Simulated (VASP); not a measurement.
**H4BrN in VASP 6.6.1, single-point calculation**

INCAR

```
NELM = 88
IBRION = -1
ALGO = Normal
ENCUT = 520
NSW = 0
PREC = Accurate
LCHARG = .FALSE.
NBANDS = 17
SIGMA = 0.2
LREAL = .FALSE.
LWAVE = .FALSE.
METAGGA = R2SCAN
ISIF = 2
LASPH = .TRUE.
EDIFF = 1E-7
ISMEAR = 0
```

KPOINTS

```
KPOINTS created by Atomic Simulation Environment
0
Gamma
4 4 4
0 0 0
```

POSCAR

```
H  Br N
 1.0000000000000000
     3.9857548147381623    0.0000000000000000    0.0000000000000000
     0.0000000000000000    3.9857548147381623    0.0000000000000000
     0.0000000000000000    0.0000000000000000    3.9857548147381623
 H   Br  N
   4   1   1
Cartesian
  0.5961385885066229  0.5961385885066229  0.5961385885066229
  0.5961385885066229  3.3896162262315395  3.3896162262315395
  3.3896162262315395  3.3896162262315395  0.5961385885066229
  3.3896162262315395  0.5961385885066229  3.3896162262315395
  1.9928774073690811  1.9928774073690811  1.9928774073690811
 -0.0000000000000000 -0.0000000000000000  0.0000000000000000
```

The recommended PBE PAW datasets give the neutral cell 16 valence electrons.

Command

```
mpirun -np 1 vasp_std
```

OSZICAR

```
N       E                     dE             d eps       ncg     rms          rms(c)
DAV:   1     0.340190411689E+02    0.34019E+02   -0.65467E+03   340   0.817E+02
DAV:   2    -0.407730542357E+02   -0.74792E+02   -0.69160E+02   471   0.161E+02
DAV:   3    -0.453556972480E+02   -0.45826E+01   -0.45589E+01   410   0.404E+01
DAV:   4    -0.453873521984E+02   -0.31655E-01   -0.31651E-01   438   0.389E+00
DAV:   5    -0.453875246302E+02   -0.17243E-03   -0.17242E-03   412   0.284E-01    0.788E+00
DAV:   6    -0.396281269322E+02    0.57594E+01   -0.17174E+00   440   0.104E+01    0.418E+00
DAV:   7    -0.396768942474E+02   -0.48767E-01   -0.68506E-01   362   0.526E+00    0.251E+00
DAV:   8    -0.396991260365E+02   -0.22232E-01   -0.46721E-02   391   0.168E+00    0.507E-01
DAV:   9    -0.397006354218E+02   -0.15094E-02   -0.52769E-03   457   0.791E-01    0.121E-01
DAV:  10    -0.397012182173E+02   -0.58280E-03   -0.15827E-03   385   0.285E-01    0.680E-02
DAV:  11    -0.397012307079E+02   -0.12491E-04   -0.22412E-04   437   0.131E-01    0.320E-02
DAV:  12    -0.397012532024E+02   -0.22495E-04   -0.65405E-05   366   0.629E-02    0.523E-03
DAV:  13    -0.397012522040E+02    0.99842E-06   -0.15513E-06   491   0.943E-03    0.247E-03
DAV:  14    -0.397012520921E+02    0.11190E-06   -0.12415E-07   382   0.239E-03    0.137E-03
DAV:  15    -0.397012521353E+02   -0.43162E-07   -0.41900E-08   244   0.158E-03
   1 F= -.39701252E+02 E0= -.39701252E+02  d E =-.218598E-10
```

From OUTCAR

```
k-points           NKPTS =     10   k-points in BZ     NKDIM =     10   number of bands    NBANDS=     17

   NELECT =      16.0000    total number of electrons

   dimension x,y,z NGX =    30 NGY =   30 NGZ =   30
   dimension x,y,z NGXF=    60 NGYF=   60 NGZF=   60

  energy-cutoff  :      520.00
  volume of cell :       63.32
      direct lattice vectors                 reciprocal lattice vectors
     3.985754815  0.000000000  0.000000000     0.250893506  0.000000000  0.000000000
     0.000000000  3.985754815  0.000000000     0.000000000  0.250893506  0.000000000
     0.000000000  0.000000000  3.985754815     0.000000000  0.000000000  0.250893506

 k-points in reciprocal lattice and weights: KPOINTS created by Atomic Simulation Env
   0.00000000  0.00000000  0.00000000       0.016
   0.25000000  0.00000000  0.00000000       0.094
   0.50000000  0.00000000  0.00000000       0.047
   0.25000000  0.25000000  0.00000000       0.188
   0.50000000  0.25000000  0.00000000       0.188
   0.50000000  0.50000000  0.00000000       0.047
   0.25000000  0.25000000  0.25000000       0.125
   0.50000000  0.25000000  0.25000000       0.188
   ...

 E-fermi :   0.2107

 k-point     1 :       0.0000    0.0000    0.0000
  band No.  band energies     occupation
      1     -19.9510      2.00000
      2     -13.8067      2.00000
      3      -8.4169      2.00000
      4      -8.4169      2.00000
      5      -8.4169      2.00000
      6      -0.7402      2.00000
      7      -0.7402      2.00000
      8      -0.7402      2.00000
      9       4.2014      0.00000
     10       6.8407      0.00000
     11       6.8407      0.00000
     12       9.8400      0.00000
     13       9.8400      0.00000
     14       9.8400      0.00000
     15      15.1412      0.00000
     16      15.1412      0.00000
     17      15.1412      0.00000

 k-point     2 :       0.2500    0.0000    0.0000
  band No.  band energies     occupation
      1     -19.9103      2.00000
      2     -13.8307      2.00000
      3      -8.4437      2.00000
      4      -8.3740      2.00000
      5      -8.3740      2.00000
      6      -1.7796      2.00000
      7      -0.8065      2.00000
      8      -0.8065      2.00000
      9       5.4920      0.00000
     10       7.4316      0.00000
     11       8.1197      0.00000
     12       9.6421      0.00000
     13       9.6422      0.00000
     14      10.0810      0.00000
     15      12.1802      0.00000
     16      13.3369      0.00000
     17      13.3369      0.00000

 k-point     3 :       0.5000    0.0000    0.0000
  band No.  band energies     occupation
      1     -19.8687      2.00000
      2     -13.8590      2.00000
      3      -8.4508      2.00000
      4      -8.3302      2.00000
      5      -8.3302      2.00000
      6      -2.5669      2.00000
      7      -0.8765      2.00000
      8      -0.8765      2.00000
      9       7.1823      0.00000
     10       8.2056      0.00000
     11       8.9761      0.00000
     12       9.4771      0.00000
     13       9.6000      0.00000
     14       9.6000      0.00000
     15      11.0756      0.00000
     16      12.1564      0.00000
     17      12.1564      0.00000

 ...

  Total        0.2184670      0.2184670      0.2184670      0.0000000      0.0000000     -0.0000000
  in kB        5.5279572      5.5279572      5.5279572      0.0000000      0.0000000     -0.0000000
  external PRESSURE =       5.5279572 kB  Pullay stress =       0.0000000 kB

 POSITION                                       TOTAL-FORCE (eV/Angst)
 -----------------------------------------------------------------------------------
      0.59614      0.59614      0.59614         0.016102      0.016102      0.016102
      0.59614      3.38962      3.38962         0.016102     -0.016102     -0.016102
      3.38962      3.38962      0.59614        -0.016102     -0.016102      0.016102
      3.38962      0.59614      3.38962        -0.016102      0.016102     -0.016102
      1.99288      1.99288      1.99288        -0.000000     -0.000000      0.000000
      0.00000      0.00000      0.00000        -0.000000     -0.000000     -0.000000
 -----------------------------------------------------------------------------------
    total drift:                               -0.000000     -0.000000      0.000000

  FREE ENERGIE OF THE ION-ELECTRON SYSTEM (eV)
  ---------------------------------------------------
  free  energy   TOTEN  =       -39.7012521353 eV

  energy  without entropy=      -39.7012521352  energy(sigma->0) =      -39.70125214
```

It converged. Results: gap between bands v and c on the k mesh 4.87 eV; least direct gap on the k mesh 4.94 eV; pressure 0.6 GPa; largest force 0.03 eV/Å. Band v is the last that the valence electrons fill when counted band by band, and c is the next.

On sound settings r²SCAN gives a gap of 4.87 eV on its mesh and a pressure of 0.5 GPa for the intended cell.

The run took about 33 s on one core of a shared host (Intel Xeon Platinum 8488C) and held 0.17 GiB at most.
